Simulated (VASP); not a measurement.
# MgPd (Cmmm) in VASP: a series of runs

The runs below take MgPd through single point, with PBEsol.

All numbers are computed with VASP 6.6.1; they aren't measurements. Logs are shortened: lines on timing, memory, paths and dates and some standing lists are left out, and cuts for length are marked.

## (1) The cell of the first run

The structure is orthorhombic, space group Cmmm (No. 65). The conventional cell has a = 4.424 Å, b = 4.514 Å, c = 3.160 Å, α = 90.00°, β = 90.00°, γ = 90.00°. Mg (site symmetry mmm) has 8 Pd at 2.72 to 2.75 Å and 6 Mg at 3.16 Å within 3.6 Å. Pd (site symmetry mmm) has 8 Mg at 2.72 to 2.75 Å and 6 Pd at 3.16 Å within 3.6 Å.

## (2) Single point, PBEsol (strain -0.0200 x Voigt [0, 0, 0, 1, 0, 0])

Input file INCAR:

```
SYSTEM = MgPd
PREC = Accurate ; ENCUT = 520
EDIFF = 1E-6 ; ISMEAR = 0
SIGMA = 0.15 ; LREAL = .False.
LASPH = .True. ; NELM = 100
ALGO = Fast ; ISIF = 2
LWAVE = .False. ; LCHARG = .False.
GGA = PS ; NBANDS = 13
```

Input file KPOINTS:

```
regular mesh
0
Gamma
  16 16 16
  0 0 0
```

Input file POSCAR:

```
MgPd
1.0
    3.1600000000      0.0000000000      0.0000000000
    0.0000000000      3.1600000000     -0.0316000000
    0.0000000000     -0.0316000000      3.1600000000
Mg Pd
1 1
Direct
    0.0000000000      0.0000000000      0.0000000000
    0.5000000000      0.5000000000      0.5000000000
```

Potentials or basis: VASP PAW PBE potentials, release 64 (Mg, Pd).

Launch:

```
> cat potpaw_PBE.64/Mg/POTCAR potpaw_PBE.64/Pd/POTCAR > POTCAR
> mpirun -np 1 vasp_std > vasp.out
```

OUTCAR:

```text
SYSTEM = MgPd
   PREC = Accurate
   ENCUT = 520
   EDIFF = 1E-6
   ISMEAR = 0
   LREAL = .False.
   LASPH = .True.
   NELM = 100
   ISIF = 2
   GGA = PS

 ion  position               nearest neighbor table
   1  0.000  0.000  0.000-   2 2.72   2 2.72   2 2.72   2 2.72   2 2.75   2 2.75   2 2.75   2 2.75

   2  0.500  0.500  0.500-   1 2.72   1 2.72   1 2.72   1 2.72   1 2.75   1 2.75   1 2.75   1 2.75

  LATTYP: Found a base centered orthorhombic cell.
 ALAT       =     4.4242257085
 B/A-ratio  =     1.0202020202
 C/A-ratio  =     0.7142492739

  Lattice vectors:

 A1 = (   0.0000000000,   3.1600000000,  -0.0316000000)
 A2 = (   0.0000000000,  -0.0316000000,   3.1600000000)
 A3 = (   3.1600000000,   0.0000000000,   0.0000000000)

Analysis of symmetry for initial positions (statically):
=====================================================================
 Subroutine PRICEL returns:
 Original cell was already a primitive cell.

 Routine SETGRP: Setting up the symmetry group for a
 base centered orthorhombic supercell.

 Subroutine GETGRP returns: Found  8 space group operations
 (whereof  8 operations were pure point group operations)
 out of a pool of  8 trial point group operations.

The static configuration has the point symmetry D_2h.

Analysis of symmetry for dynamics (positions and initial velocities):
=====================================================================
 Subroutine PRICEL returns:
 Original cell was already a primitive cell.

 Routine SETGRP: Setting up the symmetry group for a
 base centered orthorhombic supercell.

 Subroutine GETGRP returns: Found  8 space group operations
 (whereof  8 operations were pure point group operations)
 out of a pool of  8 trial point group operations.

The dynamic configuration has the point symmetry D_2h.

 Subroutine INISYM returns: Found  8 space group operations
 (whereof  8 operations are pure point group operations),
 and found     1 'primitive' translations

----------------------------------------------------------------------------------------

                                     Primitive cell

  volume of cell :      31.5513

  direct lattice vectors                    reciprocal lattice vectors
     3.160000000  0.000000000  0.000000000     0.316455696  0.000000000  0.000000000
     0.000000000  3.160000000 -0.031600000     0.000000000  0.316487345  0.003164873
     0.000000000 -0.031600000  3.160000000     0.000000000  0.003164873  0.316487345

  length of vectors
     3.160000000  3.160157996  3.160157996     0.316455696  0.316503169  0.316503169

  position of ions in fractional coordinates (direct lattice)
     0.000000000  0.000000000  0.000000000
     0.500000000  0.500000000  0.500000000

  ion indices of the primitive-cell ions
   primitive index   ion index
                 1           1
                 2           2

----------------------------------------------------------------------------------------

 KPOINTS: regular mesh

Automatic generation of k-mesh.
 Grid dimensions read from file:
 generate k-points for:   16   16   16

 Generating k-lattice:

  Cartesian coordinates                     Fractional coordinates (reciprocal lattice)
     0.019778481  0.000000000  0.000000000     0.062500000  0.000000000  0.000000000
     0.000000000  0.019780459  0.000197805     0.000000000  0.062500000  0.000000000
     0.000000000  0.000197805  0.019780459     0.000000000  0.000000000  0.062500000

  Length of vectors
     0.019778481  0.019781448  0.019781448

  Shift w.r.t. Gamma in fractional coordinates (k-lattice)
     0.000000000  0.000000000  0.000000000

 Subroutine IBZKPT returns following result:
 ===========================================

 Found    657 irreducible k-points:

 Following reciprocal coordinates:
            Coordinates               Weight
  0.000000  0.000000  0.000000      1.000000
  0.062500  0.000000  0.000000      2.000000
  0.125000  0.000000  0.000000      2.000000
  0.187500  0.000000  0.000000      2.000000
  0.250000  0.000000  0.000000      2.000000
  0.312500  0.000000  0.000000      2.000000
[... 16 lines left out ...]
  0.250000  0.125000 -0.000000      8.000000
  0.312500  0.125000 -0.000000      8.000000
 [... further k-points ...]
   k-points           NKPTS =    657   k-points in BZ     NKDIM =    657   number of bands    NBANDS=     13
   number of dos      NEDOS =    301   number of ions     NIONS =      2
   total plane-waves  NPLWV =  13824
   dimension x,y,z NGX =    24 NGY =   24 NGZ =   24
   dimension x,y,z NGXF=    48 NGYF=   48 NGZF=   48
   ions per type =               1   1
   NGX,Y,Z   is equivalent  to a cutoff of  12.63, 12.63, 12.63 a.u.
   NGXF,Y,Z  is equivalent  to a cutoff of  25.25, 25.25, 25.25 a.u.
 SYSTEM =  MgPd
   PREC   = accura    normal or accurate (medium, high low for compatibility)
   ISTART =      0    job   : 0-new  1-cont  2-samecut
   ICHARG =      2    charge: 1-file 2-atom 10-const
   ISPIN  =      1    spin polarized calculation?
   LNONCOLLINEAR =      F non collinear calculations
   LSORBIT =      F    spin-orbit coupling
   LASPH  =      T    aspherical Exc in radial PAW
   ENCUT  =  520.0 eV  38.22 Ry    6.18 a.u.   5.88  5.88  5.88*2*pi/ulx,y,z
   NELM   =    100;   NELMIN=  2; NELMDL= -5     # of ELM steps
   EDIFF  = 0.1E-05   stopping-criterion for ELM
   LREAL  =      F    real-space projection
   EDIFFG = 0.1E-04   stopping-criterion for IOM
   NSW    =      0    number of steps for IOM
   IBRION =     -1    ionic relax: 0-MD 1-quasi-New 2-CG
   NFREE  =      0    steps in history (QN), initial steepest desc. (CG)
   ISIF   =      2    stress and relaxation
   ISYM   =      2    0-nonsym 1-usesym 2-fastsym
   POTIM  = 0.5000    time-step for ionic-motion
   TEBEG  =    0.0;   TEEND  =   0.0 temperature during run
   PSTRESS=    0.0 pullay stress
   NELECT =      12.0000    total number of electrons
   NUPDOWN=      -1.0000    fix difference up-down
   EMIN   =  10.00;   EMAX   =-10.00  energy-range for DOS
   EFERMI =   0.00;   METHOD = LEGACY
   ISMEAR =     0;   SIGMA  =   0.15  broadening in eV -4-tet -1-fermi 0-gaus
   EFERMI_NEDOS =   21; number of points for ismear=-14 and -15
   IALGO  =     68    algorithm
   IMIX   =      4    mixing-type and parameters
     AMIX     =   0.40;   BMIX     =  1.00
     AMIX_MAG =   1.60;   BMIX_MAG =  1.00
  volume/ion in A,a.u.               =      15.78       106.46
  Fermi-wavevector in a.u.,A,eV,Ry     =   1.186122  2.241445 19.141833  1.406885
  Thomas-Fermi vector in A             =   2.322301
   LORBIT       =      0    0 simple, 1 ext, 2 COOP (PROOUT), +10 PAW based schemes
   GGA     = PS    functional components
   LHFCALC =     F    Hartree Fock is set to
   AEXX    =    0.0000 exact exchange contribution
   IVDW    =     0    specifies the selected vdW correction
   LEPSILON=     F    determine dielectric tensor
   LRPA    =     F    only Hartree local field effects (RPA)
 non-spin polarized calculation
 RMM-DIIS sequential band-by-band and
 Gauss-broadening in eV      SIGMA  =   0.15
  energy-cutoff  :      520.00
  volume of cell :       31.55
 maximum number of plane-waves:       878
 NGX is ok and might be reduce to    24
   NGX = 11   NGY = 11   NGZ = 11

 number of electron      12.0000001 magnetization

 Free energy of the ion-electron system (eV)
  ---------------------------------------------------
  ext. energy  EPLUGINS =         0.00000000
  ---------------------------------------------------
  free energy    TOTEN  =        -9.08984152 eV

  energy without entropy =       -9.08107938  energy(sigma->0) =       -9.08546045

 E-fermi :   6.6853     XC(G=0): -11.3439

 val. band max:        6.6798656829   @ k =   0.5000   0.2500   0.2500
 cond. band min:       6.6860453420   @ k =   0.4375   0.1250  -0.0000
 fundamental gap:      0.0061796591
 Fermi energy:         6.6852932763

 k-point     1 :       0.0000    0.0000    0.0000
  band No.  band energies     occupation
      1      -0.9841      2.00000
      2       2.6197      2.00000
      3       2.6218      2.00000
      4       4.5873      2.00000
      5       4.6128      2.00000
      6       4.6415      2.00000
      7      13.6713      0.00000
      8      13.6926      0.00000
      9      13.7226      0.00000
     10      16.4864      0.00000
     11      16.4875      0.00000
     12      21.0900      0.00000
     13      25.9037      0.00000

 k-point     2 :       0.0625    0.0000    0.0000
  band No.  band energies     occupation
      1      -0.9191      2.00000
      2       2.6349      2.00000
      3       2.6473      2.00000
      4       4.5537      2.00000
      5       4.6084      2.00000
      6       4.6166      2.00000
      7      13.0877      0.00000
      8      13.7619      0.00000
      9      13.8115      0.00000
     10      16.4390      0.00000
     11      16.9801      0.00000
     12      21.3212      0.00000
     13      25.5949      0.00000

 k-point     3 :       0.1250    0.0000    0.0000
  band No.  band energies     occupation
      1      -0.7265      2.00000
      2       2.6724      2.00000
      3       2.7263      2.00000
      4       4.4603      2.00000
      5       4.5162      2.00000
      6       4.6273      2.00000
      7      11.9034      0.00000
      8      14.0252      0.00000
      9      14.0698      0.00000
     10      16.3000      0.00000
     11      17.8004      0.00000
     12      22.0441      0.00000
     13      24.8099      0.00000
[... 305 lines left out ...]
 k-point    23 :       0.2500    0.1250   -0.0000
  band No.  band energies     occupation
      1       0.2431      2.00000
      2       2.8709      2.00000
      3       3.0691      2.00000
      4       4.0718      2.00000
      5       4.2262      2.00000
      6       4.5403      2.00000
      7       9.6067      0.00000
      8      13.0293      0.00000
      9      15.3500      0.00000
     10      16.5466      0.00000
     11      20.1698      0.00000
     12      21.1925      0.00000
     13      22.9096      0.00000

 k-point    24 :       0.3125    0.1250   -0.0000
  band No.  band energies     occupation
      1       0.7262      2.00000
      2       2.9335      2.00000
      3       3.1576      2.00000
      4       4.0036      2.00000
      5       4.0889      2.00000
      6       4.5601      2.00000
      7       8.4520      0.00000
      8      13.5166      0.00000
      9      15.9630      0.00000
     10      16.2808      0.00000
     11      20.1440      0.00000
     12      20.9708      0.00000
     13      21.8854      0.00000

 [... further k-points ...]

------------------------ aborting loop because EDIFF is reached ----------------------------------------

  FORCE on cell =-STRESS in cart. coord.  units (eV):
  Direction    XX          YY          ZZ          XY          YZ          ZX
  --------------------------------------------------------------------------------------
  -------------------------------------------------------------------------------------
  Total       -0.3188630     -0.3284848     -0.3284848      0.0000000      0.2545327      0.0000000
  in kB      -16.1918665    -16.6804625    -16.6804625      0.0000000     12.9251750      0.0000000
  external PRESSURE =     -16.5175971 kB  Pullay stress =       0.0000000 kB

 VOLUME and BASIS-vectors are now :
 -----------------------------------------------------------------------------
  energy-cutoff  :      520.00
  volume of cell :       31.55
      direct lattice vectors                 reciprocal lattice vectors
     3.160000000  0.000000000  0.000000000     0.316455696  0.000000000  0.000000000
     0.000000000  3.160000000 -0.031600000     0.000000000  0.316487345  0.003164873
     0.000000000 -0.031600000  3.160000000     0.000000000  0.003164873  0.316487345

 POSITION                                       TOTAL-FORCE (eV/Angst)
 -----------------------------------------------------------------------------------
      0.00000      0.00000      0.00000         0.000000      0.000000      0.000000
      1.58000      1.56420      1.56420         0.000000     -0.000000      0.000000
 -----------------------------------------------------------------------------------
    total drift:                                0.000000     -0.000000     -0.000000

  FREE ENERGIE OF THE ION-ELECTRON SYSTEM (eV)
  ---------------------------------------------------
  free  energy   TOTEN  =        -9.0898415209 eV

  energy  without entropy=       -9.0810793755  energy(sigma->0) =       -9.08546045
```

Run time: 81 s. Hardware: 1 thread of Intel Xeon Platinum 8488C (Sapphire Rapids), shared host; peak memory 0.4 GiB.

Results:

```yaml
Free_energy: -9.0898 eV
Pressure: -1.7 GPa
Band_gap_on_the_k_mesh: zero (bands 6 and 7 overlap by 3.57 eV)
```

Stress tensor (GPa, compression positive):
```
-1.62  0.00  0.00
 0.00 -1.67  1.29
 0.00  1.29 -1.67
```

Caveat: the cell differs from its parent crystal (strain -0.0200 x Voigt [0, 0, 0, 1, 0, 0]); the PAW data sets were made with another functional, which shifts forces and pressure a little.

## (3) Single point, PBEsol (strain +0.0150 x Voigt [0, 0, 0, 1, 0, 0])

Input file INCAR:

```
SYSTEM = MgPd
ALGO     = Fast           ! electronic algorithm
EDIFF    = 1E-6           ! SCF threshold, eV
ENCUT    = 520            ! plane-wave cutoff, eV
GGA      = PS             ! functional
ISIF     = 2              ! what is computed and relaxed
ISMEAR   = 0              ! smearing method
LASPH    = .TRUE.         ! aspherical terms in the spheres
LCHARG   = .TRUE.         ! write CHGCAR
LELF     = .TRUE.         ! ELF
LREAL    = .FALSE.        ! projectors in reciprocal space
LVHAR    = .TRUE.       
LWAVE    = .FALSE.        ! write WAVECAR
NBANDS   = 13             ! bands
NELM     = 80             ! most SCF steps
PREC     = Accurate       ! precision mode
SIGMA    = 0.15           ! smearing width, eV
```

Input file KPOINTS:

```
k-points
0
G
  16 16 16
  0 0 0
```

Input file POSCAR:

```
MgPd
1.0
    3.1600000000      0.0000000000      0.0000000000
    0.0000000000      3.1600000000      0.0237000000
    0.0000000000      0.0237000000      3.1600000000
Mg Pd
1 1
Direct
    0.0000000000      0.0000000000      0.0000000000
    0.5000000000      0.5000000000      0.5000000000
```

Potentials or basis: VASP PAW PBE potentials, release 64 (Mg, Pd).

Launch:

```
> cat potpaw_PBE.64/Mg/POTCAR potpaw_PBE.64/Pd/POTCAR > POTCAR
> mpirun -np 1 vasp_std > vasp.out
```

OUTCAR:

```text
SYSTEM = MgPd
   EDIFF = 1E-6
   ENCUT = 520
   GGA = PS
   ISIF = 2
   ISMEAR = 0
   LASPH = .TRUE.
   LREAL = .FALSE.
   NELM = 80
   PREC = Accurate

 ion  position               nearest neighbor table
   1  0.000  0.000  0.000-   2 2.72   2 2.72   2 2.72   2 2.72   2 2.75   2 2.75   2 2.75   2 2.75

   2  0.500  0.500  0.500-   1 2.72   1 2.72   1 2.72   1 2.72   1 2.75   1 2.75   1 2.75   1 2.75

  LATTYP: Found a base centered orthorhombic cell.
 ALAT       =     4.4353979957
 B/A-ratio  =     1.0151133501
 C/A-ratio  =     0.7124501574
[... 577 lines left out ...]

  FORCE on cell =-STRESS in cart. coord.  units (eV):
  Direction    XX          YY          ZZ          XY          YZ          ZX
  --------------------------------------------------------------------------------------
  -------------------------------------------------------------------------------------
  Total       -0.3254512     -0.3308538     -0.3308538      0.0000000     -0.1917823      0.0000000
  in kB      -16.5256921    -16.8000243    -16.8000243      0.0000000     -9.7382805      0.0000000
  external PRESSURE =     -16.7085803 kB  Pullay stress =       0.0000000 kB

 VOLUME and BASIS-vectors are now :
 -----------------------------------------------------------------------------
  energy-cutoff  :      520.00
  volume of cell :       31.55
      direct lattice vectors                 reciprocal lattice vectors
     3.160000000  0.000000000  0.000000000     0.316455696  0.000000000  0.000000000
     0.000000000  3.160000000  0.023700000     0.000000000  0.316473498 -0.002373551
     0.000000000  0.023700000  3.160000000     0.000000000 -0.002373551  0.316473498

 POSITION                                       TOTAL-FORCE (eV/Angst)
 -----------------------------------------------------------------------------------
      0.00000      0.00000      0.00000         0.000000      0.000000      0.000000
      1.58000      1.59185      1.59185         0.000000     -0.000000      0.000000
 -----------------------------------------------------------------------------------
    total drift:                                0.000000     -0.000000     -0.000000

  FREE ENERGIE OF THE ION-ELECTRON SYSTEM (eV)
  ---------------------------------------------------
  free  energy   TOTEN  =        -9.0909425341 eV

  energy  without entropy=       -9.0822385067  energy(sigma->0) =       -9.08659052
```

Wall time 100 s (1 thread of Intel Xeon Platinum 8488C (Sapphire Rapids), shared host); peak memory 0.4 GiB.

What came out:

```
Free energy            : -9.0909 eV
Pressure               : -1.7 GPa
Band gap on the k mesh : zero (bands 6 and 7 overlap by 3.60 eV)
```

Levels at points of the mesh, in eV from the Fermi level:
| k point | band 3 | band 4 | band 5 | band 6 | band 7 | band 8 | band 9 | band 10 |
| --- | --- | --- | --- | --- | --- | --- | --- | --- |
| (0.00, 0.00, 0.00) | -4.06 | -2.09 | -2.07 | -2.05 | 6.99 | 7.01 | 7.03 | 9.80 |
| (0.50, 0.00, 0.00) | -3.46 | -2.86 | -2.81 | -1.97 | -0.32 | 8.49 | 10.33 | 10.35 |
| (0.00, 0.50, 0.00) | -3.46 | -2.84 | -2.84 | -1.97 | -0.32 | 8.48 | 10.34 | 10.34 |
| (0.50, 0.50, 0.00) | -2.72 | -2.72 | -1.37 | -0.29 | -0.29 | 2.60 | 5.19 | 13.19 |
| (0.00, 0.50, 0.50) | -2.72 | -2.71 | -1.37 | -0.39 | -0.19 | 2.60 | 5.20 | 13.24 |
| (0.50, 0.50, 0.50) | -4.23 | -1.32 | -1.32 | 3.28 | 3.37 | 3.48 | 6.32 | 7.01 |

Caveat: the cell differs from its parent crystal (strain +0.0150 x Voigt [0, 0, 0, 1, 0, 0]); the PAW data sets were made with another functional, which shifts forces and pressure a little.
